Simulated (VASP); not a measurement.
# LaOsN3 (Pm-3m) in VASP: notebook

LaOsN3 is run at these levels: LDA, PBEsol, BLYP+D3(BJ); tasks: single point, relaxation of cell and atoms.

All numbers are computed with VASP 6.6.1; they aren't measurements. Logs are shortened: lines on timing, memory, paths and dates and some standing lists are left out, and cuts for length are marked.

### 1 The cell of the first run

It takes space group Pm-3m (No. 221, cubic). The conventional cell has a = 3.879 Å, b = 3.879 Å, c = 3.879 Å, α = 90.00°, β = 90.00°, γ = 90.00°. Within 3.6 Å of La (site symmetry m-3m) lie 12 N at 2.74 Å and 8 Os at 3.36 Å. Os (site symmetry m-3m) has 6 N at 1.94 Å within 2.6 Å. Within 2.6 Å of N (site symmetry 4/mmm) lie 2 Os at 1.94 Å.

### 2 Single point, LDA

The input, INCAR:

```
ALGO = Normal
EDIFF = 1E-7
ENCUT = 520
ISIF = 2
ISMEAR = 1
LASPH = T
LCHARG = F
LREAL = F
LWAVE = F
NBANDS = 25
NELM = 60
PREC = Accurate
SIGMA = 0.1
```

The input, KPOINTS:

```
k-points
0
Gamma
  7 7 7
```

The input, POSCAR:

```
LaOsN3
1.0
    3.8785945896      0.0000000000      0.0000000000
    0.0000000000      3.8785945896      0.0000000000
    0.0000000000      0.0000000000      3.8785945896
La Os N
1 1 3
Direct
    0.5000000000      0.5000000000      0.5000000000
    0.0000000000      0.0000000000      0.0000000000
    0.5000000000      0.0000000000      0.0000000000
    0.0000000000      0.5000000000      0.0000000000
    0.0000000000      0.0000000000      0.5000000000
```

Potentials or basis: VASP PAW LDA potentials, release 64 (La, Os, N).

Command:

```sh
> cat potpaw_LDA.64/La/POTCAR potpaw_LDA.64/Os/POTCAR potpaw_LDA.64/N/POTCAR > POTCAR
> mpirun -np 1 vasp_std > vasp.out
```

OUTCAR:

```text
EDIFF = 1E-7
   ENCUT = 520
   ISIF = 2
   ISMEAR = 1
   LASPH = T
   LREAL = F
   NELM = 60
   PREC = Accurate

 ion  position               nearest neighbor table
   1  0.500  0.500  0.500-   2 3.36   2 3.36   2 3.36   2 3.36   2 3.36   2 3.36   2 3.36   2 3.36

   2  0.000  0.000  0.000-   3 1.94   4 1.94   5 1.94   5 1.94   4 1.94   3 1.94   1 3.36   1 3.36
                             1 3.36   1 3.36   1 3.36   1 3.36   1 3.36   1 3.36
   3  0.500  0.000  0.000-   2 1.94   2 1.94
   4  0.000  0.500  0.000-   2 1.94   2 1.94
   5  0.000  0.000  0.500-   2 1.94   2 1.94

  LATTYP: Found a simple cubic cell.
 ALAT       =     3.8785945896

  Lattice vectors:

 A1 = (   3.8785945896,   0.0000000000,   0.0000000000)
 A2 = (   0.0000000000,   3.8785945896,   0.0000000000)
 A3 = (   0.0000000000,   0.0000000000,   3.8785945896)

Analysis of symmetry for initial positions (statically):
=====================================================================
 Subroutine PRICEL returns:
 Original cell was already a primitive cell.

 Routine SETGRP: Setting up the symmetry group for a
 simple cubic supercell.

 Subroutine GETGRP returns: Found 48 space group operations
 (whereof 48 operations were pure point group operations)
 out of a pool of 48 trial point group operations.

The static configuration has the point symmetry O_h .

Analysis of symmetry for dynamics (positions and initial velocities):
=====================================================================
 Subroutine PRICEL returns:
 Original cell was already a primitive cell.

 Routine SETGRP: Setting up the symmetry group for a
 simple cubic supercell.

 Subroutine GETGRP returns: Found 48 space group operations
 (whereof 48 operations were pure point group operations)
 out of a pool of 48 trial point group operations.

The dynamic configuration has the point symmetry O_h .

 Subroutine INISYM returns: Found 48 space group operations
 (whereof 48 operations are pure point group operations),
 and found     1 'primitive' translations

----------------------------------------------------------------------------------------

                                     Primitive cell

  volume of cell :      58.3476

[... 86 lines left out ...]
   LASPH  =      T    aspherical Exc in radial PAW
   ENCUT  =  520.0 eV  38.22 Ry    6.18 a.u.   7.21  7.21  7.21*2*pi/ulx,y,z
   NELM   =     60;   NELMIN=  2; NELMDL= -5     # of ELM steps
   EDIFF  = 0.1E-06   stopping-criterion for ELM
   LREAL  =      F    real-space projection
   EDIFFG = 0.1E-05   stopping-criterion for IOM
   NSW    =      0    number of steps for IOM
   IBRION =     -1    ionic relax: 0-MD 1-quasi-New 2-CG
   NFREE  =      0    steps in history (QN), initial steepest desc. (CG)
   ISIF   =      2    stress and relaxation
   ISYM   =      2    0-nonsym 1-usesym 2-fastsym
   POTIM  = 0.5000    time-step for ionic-motion
   TEBEG  =    0.0;   TEEND  =   0.0 temperature during run
   PSTRESS=    0.0 pullay stress
   NELECT =      34.0000    total number of electrons
   NUPDOWN=      -1.0000    fix difference up-down
   EMIN   =  10.00;   EMAX   =-10.00  energy-range for DOS
   EFERMI =   0.00;   METHOD = LEGACY
   ISMEAR =     1;   SIGMA  =   0.10  broadening in eV -4-tet -1-fermi 0-gaus
   EFERMI_NEDOS =   21; number of points for ismear=-14 and -15
   IALGO  =     38    algorithm
   IMIX   =      4    mixing-type and parameters
     AMIX     =   0.40;   BMIX     =  1.00
     AMIX_MAG =   1.60;   BMIX_MAG =  1.00
  volume/ion in A,a.u.               =      11.67        78.75
  Fermi-wavevector in a.u.,A,eV,Ry     =   1.367393  2.583998 25.439686  1.869764
  Thomas-Fermi vector in A             =   2.493450
   LORBIT       =      0    0 simple, 1 ext, 2 COOP (PROOUT), +10 PAW based schemes
   GGA     = CA    functional components
   LHFCALC =     F    Hartree Fock is set to
   AEXX    =    0.0000 exact exchange contribution
   IVDW    =     0    specifies the selected vdW correction
   LEPSILON=     F    determine dielectric tensor
   LRPA    =     F    only Hartree local field effects (RPA)
 non-spin polarized calculation
 Methfessel and Paxton  Order N= 1 SIGMA  =   0.10
  energy-cutoff  :      520.00
  volume of cell :       58.35
 maximum number of plane-waves:      1588
 NGX is ok and might be reduce to    30
   NGX = 15   NGY = 15   NGZ = 15

 number of electron      33.9999998 magnetization

 Free energy of the ion-electron system (eV)
  ---------------------------------------------------
  ext. energy  EPLUGINS =         0.00000000
  ---------------------------------------------------
  free energy    TOTEN  =       -48.06295735 eV

  energy without entropy =      -48.06182694  energy(sigma->0) =      -48.06258055

 E-fermi :   9.7726     XC(G=0): -12.6675

 val. band max:        9.7450766931   @ k =   0.2857   0.1429   0.1429
 cond. band min:       9.8009168206   @ k =   0.2857   0.2857   0.0000
 fundamental gap:      0.0558401275
 Fermi energy:         9.7725513089

 k-point     1 :       0.0000    0.0000    0.0000
  band No.  band energies     occupation
      1     -22.0940      2.00000
      2      -6.7869      2.00000
      3      -5.8307      2.00000
      4      -5.8307      2.00000
      5      -5.8307      2.00000
      6      -5.2454      2.00000
[... 549 lines left out ...]
     24      13.0662      0.00000
     25      13.0663      0.00000

------------------------ aborting loop because EDIFF is reached ----------------------------------------

  FORCE on cell =-STRESS in cart. coord.  units (eV):
  Direction    XX          YY          ZZ          XY          YZ          ZX
  --------------------------------------------------------------------------------------
  -------------------------------------------------------------------------------------
  Total        0.9496329      0.9496329      0.9496329      0.0000000     -0.0000000      0.0000000
  in kB       26.0761317     26.0761317     26.0761317      0.0000000     -0.0000000      0.0000000
  external PRESSURE =      26.0761317 kB  Pullay stress =       0.0000000 kB

 VOLUME and BASIS-vectors are now :
 -----------------------------------------------------------------------------
  energy-cutoff  :      520.00
  volume of cell :       58.35
      direct lattice vectors                 reciprocal lattice vectors
     3.878594590  0.000000000  0.000000000     0.257825348  0.000000000  0.000000000
     0.000000000  3.878594590  0.000000000     0.000000000  0.257825348  0.000000000
     0.000000000  0.000000000  3.878594590     0.000000000  0.000000000  0.257825348

 POSITION                                       TOTAL-FORCE (eV/Angst)
 -----------------------------------------------------------------------------------
      1.93930      1.93930      1.93930         0.000000      0.000000      0.000000
      0.00000      0.00000      0.00000         0.000000      0.000000      0.000000
      1.93930      0.00000      0.00000         0.000000      0.000000      0.000000
      0.00000      1.93930      0.00000         0.000000      0.000000      0.000000
      0.00000      0.00000      1.93930         0.000000      0.000000      0.000000
 -----------------------------------------------------------------------------------
    total drift:                                0.000000     -0.000000      0.000000

  FREE ENERGIE OF THE ION-ELECTRON SYSTEM (eV)
  ---------------------------------------------------
  free  energy   TOTEN  =       -48.0629573518 eV

  energy  without entropy=      -48.0618269434  energy(sigma->0) =      -48.06258055
```

stdout:

```text
POSCAR found type information on POSCAR LaOsN
 POSCAR found :  3 types and       5 ions
 scaLAPACK will be used
 LDA part: xc-table for (Slater(with rela. corr.)+CA(PZ))
 , standard interpolation
 POSCAR, INCAR and KPOINTS ok, starting setup
 FFT: planning ... GRIDC
 FFT: planning ... GRID_SOFT
 FFT: planning ... GRID
 WAVECAR not read
 entering main loop
```

It took 34 s on 1 thread of Intel Xeon Platinum 8259CL at 2.50GHz (Skylake/Cascade Lake), shared host; peak memory 0.18 GiB.

What came out:

```yaml
Free_energy: -48.0630 eV
Pressure: 2.6 GPa
Band_gap_on_the_k_mesh: zero (band 17 reaches 11.44 eV, above the bottom of band 18 at 8.66 eV)
```

Levels at points of the mesh, in eV from the Fermi level:
```csv
k point,band 14,band 15,band 16,band 17,band 18,band 19,band 20,band 21
"(0.00, 0.00, 0.00)",-2.48,-2.48,-2.48,-0.79,-0.79,-0.79,0.65,0.65
```

Caveat: spin-orbit coupling is left out, which moves the levels of the heavy elements.

### 3 Single point, PBEsol

This run uses another cell than the first one, of 11.88 Å³/atom, 1.018 times its volume.

The input, INCAR:

```
  ALGO = Normal
  EDIFF = 1E-6
  ENCUT = 520
  GGA = PS
  ISIF = 2
  ISMEAR = 1
  LASPH = True
  LCHARG = False
  LREAL = False
  LWAVE = False
  NBANDS = 25
  NELM = 100
  PREC = Accurate
  SIGMA = 0.1
```

KPOINTS is that of step 2.

POSCAR, as its differences from that of step 2:

```diff
@@ -2,5 +2,5 @@
 1.0
-    3.8785945896      0.0000000000      0.0000000000
-    0.0000000000      3.8785945896      0.0000000000
-    0.0000000000      0.0000000000      3.8785945896
+    3.9020270296      0.0000000000      0.0000000000
+    0.0000000000      3.9020270296      0.0000000000
+    0.0000000000      0.0000000000      3.9020270296
 La Os N
```

Potentials or basis: VASP PAW PBE potentials, release 64 (La, Os, N).

Command:

```sh
> cat potpaw_PBE.64/La/POTCAR potpaw_PBE.64/Os/POTCAR potpaw_PBE.64/N/POTCAR > POTCAR
> mpirun -np 1 vasp_std > vasp.out
```

It took 36 s on 1 thread of Intel Xeon Platinum 8259CL at 2.50GHz (Skylake/Cascade Lake), shared host; peak memory 0.2 GiB.

Results (log left out):

```yaml
Free_energy: -45.7009 eV
Pressure: 2.2 GPa
Band_gap_on_the_k_mesh: zero (band 17 reaches 11.23 eV, above the bottom of band 18 at 8.49 eV)
```

Levels at points of the mesh, in eV from the Fermi level:
| k point | band 13 | band 14 | band 15 | band 16 | band 17 | band 18 | band 19 | band 20 | band 21 | band 22 |
| --- | --- | --- | --- | --- | --- | --- | --- | --- | --- | --- |
| (0.00, 0.00, 0.00) | -3.68 | -2.41 | -2.41 | -2.41 | -0.77 | -0.77 | -0.77 | 0.66 | 0.66 | 2.62 |

Caveat: the PAW data sets were made with another functional, which shifts forces and pressure a little; spin-orbit coupling is left out, which moves the levels of the heavy elements.

### 4 Single point, BLYP+D3(BJ)

This run uses another cell than the first one, of 12.23 Å³/atom, 1.048 times its volume.

The input, INCAR:

```
PREC = Accurate ; ENCUT = 520
EDIFF = 1E-7 ; ISMEAR = 1
SIGMA = 0.1 ; LREAL = False
LASPH = True ; NELM = 100
ALGO = Normal ; ISIF = 2
LWAVE = False ; LCHARG = True
GGA = B5 ; ALDAX = 1.0
AGGAX = 1.0 ; AGGAC = 1.0
ALDAC = 0.0 ; IVDW = 12
VDW_S6 = 1.0 ; VDW_S8 = 2.6996
VDW_A1 = 0.4298 ; VDW_A2 = 4.2359
LELF = True ; LVHAR = True
NBANDS = 25
```

The input, KPOINTS:

```
Automatic mesh
0
Gamma
  7 7 7
```

POSCAR, as its differences from that of step 3:

```diff
@@ -2,5 +2,5 @@
 1.0
-    3.9020270296      0.0000000000      0.0000000000
-    0.0000000000      3.9020270296      0.0000000000
-    0.0000000000      0.0000000000      3.9020270296
+    3.9398595885      0.0000000000      0.0000000000
+    0.0000000000      3.9398595885      0.0000000000
+    0.0000000000      0.0000000000      3.9398595885
 La Os N
```

Command:

```sh
> cat potpaw_PBE.64/La/POTCAR potpaw_PBE.64/Os/POTCAR potpaw_PBE.64/N/POTCAR > POTCAR
> mpirun -np 1 vasp_std > vasp.out
```

It took 61 s on 1 thread of Intel Xeon Platinum 8259CL at 2.50GHz (Skylake/Cascade Lake), shared host; peak memory 0.21 GiB.

The run converged. Its results:

* Free energy: -42.9033 eV
* Pressure: 2.4 GPa
* Band gap on the k mesh: zero (band 17 reaches 11.36 eV, above the bottom of band 18 at 8.78 eV)
* Dispersion energy per atom: -0.750 eV

Levels at points of the mesh, in eV from the Fermi level:
```
           k point  band 13  band 14  band 15  band 16  band 17  band 18  band 19  band 20  band 21  band 22
(0.00, 0.00, 0.00)    -3.46    -2.29    -2.29    -2.29    -0.79    -0.79    -0.79     0.78     0.78     2.60
```

Caveat: the PAW data sets were made with another functional, which shifts forces and pressure a little; spin-orbit coupling is left out, which moves the levels of the heavy elements; pairwise dispersion overbinds metals, which lowers pressure and volume.

### 5 Relaxation of cell and atoms, BLYP+D3(BJ)

This run uses another cell than the first one, of 12.33 Å³/atom, 1.057 times its volume.

The input, INCAR:

```
  PREC = Accurate
  ENCUT = 600
  EDIFF = 1E-6
  ISMEAR = 1
  SIGMA = 0.1
  LREAL = F
  LASPH = T
  NELM = 100
  ALGO = Normal
  ISIF = 3
  LWAVE = F
  LCHARG = F
  GGA = B5
  ALDAX = 1.0
  AGGAX = 1.0
  AGGAC = 1.0
  ALDAC = 0.0
  IVDW = 12
  VDW_S6 = 1.0
  VDW_S8 = 2.6996
  VDW_A1 = 0.4298
  VDW_A2 = 4.2359
  IBRION = 2
  NSW = 80
  EDIFFG = -0.01
```

KPOINTS is that of step 4.

POSCAR, as its differences from that of step 4:

```diff
@@ -2,5 +2,5 @@
 1.0
-    3.9398595885      0.0000000000      0.0000000000
-    0.0000000000      3.9398595885      0.0000000000
-    0.0000000000      0.0000000000      3.9398595885
+    3.9505550000      0.0000000000      0.0000000000
+    0.0000000000      3.9505550000      0.0000000000
+    0.0000000000      0.0000000000      3.9505550000
 La Os N
```

Command:

```sh
> cat potpaw_PBE.64/La/POTCAR potpaw_PBE.64/Os/POTCAR potpaw_PBE.64/N/POTCAR > POTCAR
> mpirun -np 1 vasp_std > vasp.out
```

Wall time 98 s (1 thread of Intel Xeon Platinum 8259CL at 2.50GHz (Skylake/Cascade Lake), shared host); peak memory 0.22 GiB.

The run converged. Its results:

```
Free energy                            : -42.9140 eV
Relaxed volume                         : 12.35 Å³/atom
Relaxed cell                           : a = 3.952 Å, b = 3.952 Å, c = 3.952 Å, α = 90.00°, β = 90.00°, γ = 90.00°
Space group after relaxing (to 0.05 Å) : Pm-3m (No. 221)
Energy gained by relaxing              : 0.0 meV/atom
Ionic steps                            : 3
Pressure after relaxing                : 0.0 GPa
Band gap on the k mesh                 : zero (band 17 reaches 11.20 eV, above the bottom of band 18 at 8.66 eV)
Dispersion energy per atom             : -0.743 eV
```

Final structure:
```xyz
5
Lattice="3.9521 0.0000 0.0000 0.0000 3.9521 0.0000 0.0000 0.0000 3.9521" Properties=species:S:1:pos:R:3 pbc="T T T"
La    1.9761    1.9761    1.9761
Os    0.0000    0.0000    0.0000
N     1.9761    0.0000    0.0000
N     0.0000    1.9761    0.0000
N     0.0000    0.0000    1.9761
```

Levels at points of the mesh, in eV from the Fermi level:
```
           k point  band 13  band 14  band 15  band 16  band 17  band 18  band 19  band 20  band 21
(0.00, 0.00, 0.00)    -3.43    -2.25    -2.25    -2.25    -0.78    -0.78    -0.78     0.77     0.77
```

Caveat: the PAW data sets were made with another functional, which shifts forces and pressure a little; spin-orbit coupling is left out, which moves the levels of the heavy elements; pairwise dispersion overbinds metals, which lowers pressure and volume.

(Continued in part 2 of 2.)
